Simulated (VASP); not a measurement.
# PrAg (Pm-3m) in VASP: single point with r2SCAN

Aim: the single point of PrAg with r2SCAN.

Everything below comes from runs of VASP 6.6.1. Logs are shortened: lines on timing, memory, paths and dates and some standing lists are left out, and cuts for length are marked.

## 1. Starting point

Symmetry: Pm-3m, No. 221, cubic system. Conventional cell: a = 3.780 Å, b = 3.780 Å, c = 3.780 Å, α = 90.00°, β = 90.00°, γ = 90.00°. Pr (site symmetry m-3m) is surrounded by 8 Ag at 3.27 Å. Ag (site symmetry m-3m) is surrounded by 8 Pr at 3.27 Å.

## 2. Single point, r2SCAN, collinear spin, ferromagnetic start

Input file INCAR:

```
PREC     = Accurate       # precision mode
ENCUT    = 900            # plane-wave cutoff, eV
EDIFF    = 1E-8           # SCF threshold, eV
ISMEAR   = 1              # smearing method
SIGMA    = 0.1            # smearing width, eV
LREAL    = False          # projectors in reciprocal space
LASPH    = True           # aspherical terms in the spheres
NELM     = 100            # most SCF steps
ALGO     = Normal         # electronic algorithm
ISIF     = 2              # what is computed and relaxed
LWAVE    = False          # write WAVECAR
LCHARG   = False          # write CHGCAR
ISPIN    = 2              # spin polarisation
MAGMOM   = 2 0            # initial moments
LORBIT   = 11             # projections on sites
LMAXMIX  = 6              # l up to which the mixer works
METAGGA  = R2SCAN         # meta-GGA
LMIXTAU  = True         
ADDGRID  = False
```

Input file KPOINTS:

```
Automatic mesh
0
Gamma
  17 17 17
```

Input file POSCAR:

```
PrAg
1.0
    3.7800000000      0.0000000000      0.0000000000
    0.0000000000      3.7800000000      0.0000000000
    0.0000000000      0.0000000000      3.7800000000
Pr Ag
1 1
Direct
    0.5000000000      0.5000000000      0.5000000000
    0.0000000000      0.0000000000      0.0000000000
```

Potentials or basis: VASP PAW PBE potentials, release 64 (Pr, Ag).

Command:

```console
cat potpaw_PBE.64/Pr/POTCAR potpaw_PBE.64/Ag/POTCAR > POTCAR
mpirun -np 1 vasp_std > vasp.out
```

OUTCAR:

```text
PREC = Accurate
   ENCUT = 900
   EDIFF = 1E-8
   ISMEAR = 1
   LREAL = False
   LASPH = True
   NELM = 100
   ISIF = 2
   ISPIN = 2
   LORBIT = 11
   METAGGA = R2SCAN

 ion  position               nearest neighbor table
   1  0.500  0.500  0.500-   2 3.27   2 3.27   2 3.27   2 3.27   2 3.27   2 3.27   2 3.27   2 3.27

   2  0.000  0.000  0.000-   1 3.27   1 3.27   1 3.27   1 3.27   1 3.27   1 3.27   1 3.27   1 3.27

  LATTYP: Found a simple cubic cell.
 ALAT       =     3.7800000000

  Lattice vectors:

 A1 = (   3.7800000000,   0.0000000000,   0.0000000000)
 A2 = (   0.0000000000,   3.7800000000,   0.0000000000)
 A3 = (   0.0000000000,   0.0000000000,   3.7800000000)

Analysis of symmetry for initial positions (statically):
=====================================================================
 Subroutine PRICEL returns:
 Original cell was already a primitive cell.

 Routine SETGRP: Setting up the symmetry group for a
 simple cubic supercell.

 Subroutine GETGRP returns: Found 48 space group operations
 (whereof 48 operations were pure point group operations)
 out of a pool of 48 trial point group operations.

The static configuration has the point symmetry O_h .

Analysis of symmetry for dynamics (positions and initial velocities):
=====================================================================
 Subroutine PRICEL returns:
 Original cell was already a primitive cell.

 Routine SETGRP: Setting up the symmetry group for a
 simple cubic supercell.

 Subroutine GETGRP returns: Found 48 space group operations
 (whereof 48 operations were pure point group operations)
 out of a pool of 48 trial point group operations.

The dynamic configuration has the point symmetry O_h .

Analysis of structural, dynamic, and magnetic symmetry:
=====================================================================
 Subroutine PRICEL returns:
 Original cell was already a primitive cell.

 Routine SETGRP: Setting up the symmetry group for a
 simple cubic supercell.

 Subroutine GETGRP returns: Found 48 space group operations
 (whereof 48 operations were pure point group operations)
 out of a pool of 48 trial point group operations.

The overall configuration has the point symmetry O_h .

 Subroutine INISYM returns: Found 48 space group operations
 (whereof 48 operations are pure point group operations),
 and found     1 'primitive' translations

----------------------------------------------------------------------------------------

                                     Primitive cell

  volume of cell :      54.0102

  direct lattice vectors                    reciprocal lattice vectors
     3.780000000  0.000000000  0.000000000     0.264550265  0.000000000  0.000000000
     0.000000000  3.780000000  0.000000000     0.000000000  0.264550265  0.000000000
     0.000000000  0.000000000  3.780000000     0.000000000  0.000000000  0.264550265

  length of vectors
     3.780000000  3.780000000  3.780000000     0.264550265  0.264550265  0.264550265

  position of ions in fractional coordinates (direct lattice)
     0.500000000  0.500000000  0.500000000
     0.000000000  0.000000000  0.000000000

  ion indices of the primitive-cell ions
   primitive index   ion index
                 1           1
                 2           2

----------------------------------------------------------------------------------------

 KPOINTS: Automatic mesh

Automatic generation of k-mesh.
 Grid dimensions read from file:
 generate k-points for:   17   17   17

 Generating k-lattice:

  Cartesian coordinates                     Fractional coordinates (reciprocal lattice)
     0.015561780  0.000000000  0.000000000     0.058823529  0.000000000  0.000000000
     0.000000000  0.015561780  0.000000000     0.000000000  0.058823529  0.000000000
     0.000000000  0.000000000  0.015561780     0.000000000  0.000000000  0.058823529

  Length of vectors
     0.015561780  0.015561780  0.015561780

  Shift w.r.t. Gamma in fractional coordinates (k-lattice)
     0.000000000  0.000000000  0.000000000

 Subroutine IBZKPT returns following result:
 ===========================================

 Found    165 irreducible k-points:

 Following reciprocal coordinates:
            Coordinates               Weight
  0.000000  0.000000  0.000000      1.000000
  0.058824  0.000000  0.000000      6.000000
  0.117647  0.000000  0.000000      6.000000
  0.176471  0.000000  0.000000      6.000000
  0.235294  0.000000  0.000000      6.000000
  0.294118  0.000000  0.000000      6.000000
[... 16 lines left out ...]
  0.411765  0.117647  0.000000     24.000000
  0.470588  0.117647  0.000000     24.000000
 [... further k-points ...]
   k-points           NKPTS =    165   k-points in BZ     NKDIM =    165   number of bands    NBANDS=     17
   number of dos      NEDOS =    301   number of ions     NIONS =      2
   total plane-waves  NPLWV =  64000
   dimension x,y,z NGX =    40 NGY =   40 NGZ =   40
   dimension x,y,z NGXF=    80 NGYF=   80 NGZF=   80
   ions per type =               1   1
   NGX,Y,Z   is equivalent  to a cutoff of  17.59, 17.59, 17.59 a.u.
   NGXF,Y,Z  is equivalent  to a cutoff of  35.18, 35.18, 35.18 a.u.
 SYSTEM =  unknown system
   PREC   = accura    normal or accurate (medium, high low for compatibility)
   ISTART =      0    job   : 0-new  1-cont  2-samecut
   ICHARG =      2    charge: 1-file 2-atom 10-const
   ISPIN  =      2    spin polarized calculation?
   LNONCOLLINEAR =      F non collinear calculations
   LSORBIT =      F    spin-orbit coupling
   LASPH  =      T    aspherical Exc in radial PAW
   ENCUT  =  900.0 eV  66.15 Ry    8.13 a.u.   9.25  9.25  9.25*2*pi/ulx,y,z
   NELM   =    100;   NELMIN=  2; NELMDL= -5     # of ELM steps
   EDIFF  = 0.1E-07   stopping-criterion for ELM
   LREAL  =      F    real-space projection
   EDIFFG = 0.1E-06   stopping-criterion for IOM
   NSW    =      0    number of steps for IOM
   IBRION =     -1    ionic relax: 0-MD 1-quasi-New 2-CG
   NFREE  =      0    steps in history (QN), initial steepest desc. (CG)
   ISIF   =      2    stress and relaxation
   ISYM   =      2    0-nonsym 1-usesym 2-fastsym
   POTIM  = 0.5000    time-step for ionic-motion
   TEBEG  =    0.0;   TEEND  =   0.0 temperature during run
   PSTRESS=    0.0 pullay stress
   NELECT =      24.0000    total number of electrons
   NUPDOWN=      -1.0000    fix difference up-down
   EMIN   =  10.00;   EMAX   =-10.00  energy-range for DOS
   EFERMI =   0.00;   METHOD = LEGACY
   ISMEAR =     1;   SIGMA  =   0.10  broadening in eV -4-tet -1-fermi 0-gaus
   EFERMI_NEDOS =   21; number of points for ismear=-14 and -15
   IALGO  =     38    algorithm
   IMIX   =      4    mixing-type and parameters
     AMIX     =   0.40;   BMIX     =  1.00
     AMIX_MAG =   1.60;   BMIX_MAG =  1.00
  volume/ion in A,a.u.               =      27.01       182.24
  Fermi-wavevector in a.u.,A,eV,Ry     =   1.249262  2.360762 21.233999  1.560655
  Thomas-Fermi vector in A             =   2.383310
   LORBIT       =     11    0 simple, 1 ext, 2 COOP (PROOUT), +10 PAW based schemes
   METAGGA = R2SCAN    functional components
   LHFCALC =     F    Hartree Fock is set to
   AEXX    =    0.0000 exact exchange contribution
   IVDW    =     0    specifies the selected vdW correction
   LEPSILON=     F    determine dielectric tensor
   LRPA    =     F    only Hartree local field effects (RPA)
 spin polarized calculation
 Methfessel and Paxton  Order N= 1 SIGMA  =   0.10
  energy-cutoff  :      900.00
  volume of cell :       54.01
 maximum number of plane-waves:      3336
 NGX is ok and might be reduce to    40
   NGX = 19   NGY = 19   NGZ = 19

 number of electron      23.9999998 magnetization       2.6891988

 Free energy of the ion-electron system (eV)
  ---------------------------------------------------
  ext. energy  EPLUGINS =         0.00000000
  ---------------------------------------------------
  free energy    TOTEN  =       -52.87274946 eV

  energy without entropy =      -52.85499667  energy(sigma->0) =      -52.86683186

 E-fermi :   6.6892     XC(G=0): -11.1276

 val. band max:        6.6891890021   @ k =   0.3529   0.1176   0.0000
 cond. band min:       6.6892682030   @ k =   0.4118   0.1176   0.0000
 fundamental gap:      0.0000792010
 Fermi energy:         6.6892479601

 spin component 1

 k-point     1 :       0.0000    0.0000    0.0000
  band No.  band energies     occupation
      1     -30.6378      1.00000
      2     -12.0099      1.00000
      3     -12.0081      1.00000
      4     -12.0081      1.00000
      5       0.9023      1.00000
      6       1.1029      1.00000
[... 9 lines left out ...]
     16       7.0627     -0.00000
     17       8.2257     -0.00000
[... 441 lines left out ...]
 k-point    24 :       0.4706    0.1176    0.0000
  band No.  band energies     occupation
      1     -30.5922      1.00000
      2     -12.5679      1.00000
      3     -12.0355      1.00000
      4     -11.9586      1.00000
      5       1.3524      1.00000
      6       1.6198      1.00000
[... 9 lines left out ...]
     16       7.1776     -0.00000
     17       7.9717     -0.00000

 [... further k-points ...]

 spin component 2

 k-point     1 :       0.0000    0.0000    0.0000
  band No.  band energies     occupation
      1     -29.4055      1.00000
      2     -11.0973      1.00000
      3     -11.0973      1.00000
      4     -11.0972      1.00000
      5       1.1554      1.00000
      6       1.1554      1.00000
[... 9 lines left out ...]
     16       9.3191      0.00000
     17       9.3199      0.00000
[... 441 lines left out ...]
 k-point    24 :       0.4706    0.1176    0.0000
  band No.  band energies     occupation
      1     -29.3561      1.00000
      2     -11.6895      1.00000
      3     -11.1261      1.00000
      4     -11.0430      1.00000
      5       1.3741      1.00000
      6       1.6560      1.00000
[... 9 lines left out ...]
     16       9.1114      0.00000
     17       9.1797      0.00000

 [... further k-points ...]

------------------------ aborting loop because EDIFF is reached ----------------------------------------

  FORCE on cell =-STRESS in cart. coord.  units (eV):
  Direction    XX          YY          ZZ          XY          YZ          ZX
  --------------------------------------------------------------------------------------
  -------------------------------------------------------------------------------------
  Total       -0.1298635     -0.1298635     -0.1298635     -0.0000000      0.0000000     -0.0000000
  in kB       -3.8523194     -3.8523194     -3.8523194     -0.0000000      0.0000000     -0.0000000
  external PRESSURE =      -3.8523194 kB  Pullay stress =       0.0000000 kB

 VOLUME and BASIS-vectors are now :
 -----------------------------------------------------------------------------
  energy-cutoff  :      900.00
  volume of cell :       54.01
      direct lattice vectors                 reciprocal lattice vectors
     3.780000000  0.000000000  0.000000000     0.264550265  0.000000000  0.000000000
     0.000000000  3.780000000  0.000000000     0.000000000  0.264550265  0.000000000
     0.000000000  0.000000000  3.780000000     0.000000000  0.000000000  0.264550265

 POSITION                                       TOTAL-FORCE (eV/Angst)
 -----------------------------------------------------------------------------------
      1.89000      1.89000      1.89000         0.000000      0.000000      0.000000
      0.00000      0.00000      0.00000         0.000000      0.000000      0.000000
 -----------------------------------------------------------------------------------
    total drift:                                0.000000      0.000000     -0.000000

  FREE ENERGIE OF THE ION-ELECTRON SYSTEM (eV)
  ---------------------------------------------------
  free  energy   TOTEN  =       -52.8727494588 eV

  energy  without entropy=      -52.8549966654  energy(sigma->0) =      -52.86683186

 total charge

# of ion       s       p       d       f       tot
--------------------------------------------------
    1        2.004   5.355   0.423   2.269  10.051
    2        0.605   0.266   9.067   0.000   9.937
--------------------------------------------------
tot          2.609   5.621   9.490   2.269  19.989

 magnetization (x)

# of ion       s       p       d       f       tot
--------------------------------------------------
    1       -0.020  -0.080   0.082   2.228   2.209
    2       -0.011   0.039  -0.008   0.000   0.020
--------------------------------------------------
tot         -0.031  -0.041   0.073   2.228   2.229
```

It took 66 min on 1 thread of Intel Xeon Platinum 8375C at 2.90GHz (Ice Lake), shared host; peak memory 0.83 GiB.

What came out:

```
Free energy                                           : -52.8727 eV
Pressure                                              : -0.4 GPa
Band gap on the k mesh                                : none (metal or under the smearing width)
Net moment                                            : 2.69 μB per cell
Site moments                                          : Pr +2.21; Ag +0.02 μB
Valence electrons inside the program's atomic spheres : Pr 10.05; Ag 9.94
```

Levels at points of the mesh, in eV from the Fermi level:
Spin up:
```tsv
k point	band 10	band 11	band 12	band 13	band 14	band 15	band 16	band 17
(0.00, 0.00, 0.00)	-4.92	-0.76	0.00	0.00	0.00	0.37	0.37	1.54
```
Spin down:
```csv
k point,band 6,band 7,band 8,band 9,band 10,band 11,band 12,band 13,band 14,band 15
"(0.00, 0.00, 0.00)",-5.53,-5.41,-4.91,-4.91,-4.91,0.94,0.94,2.27,2.27,2.27
```

Caveat: the magnetic or orbital state may not be the lowest; the PAW data sets were made with another functional, which shifts forces and pressure a little; spin-orbit coupling is left out, which moves the levels of the heavy elements; without U or exact exchange the f levels are misplaced, which can shift volumes. The state reached can hang on the start; a lower one may exist.
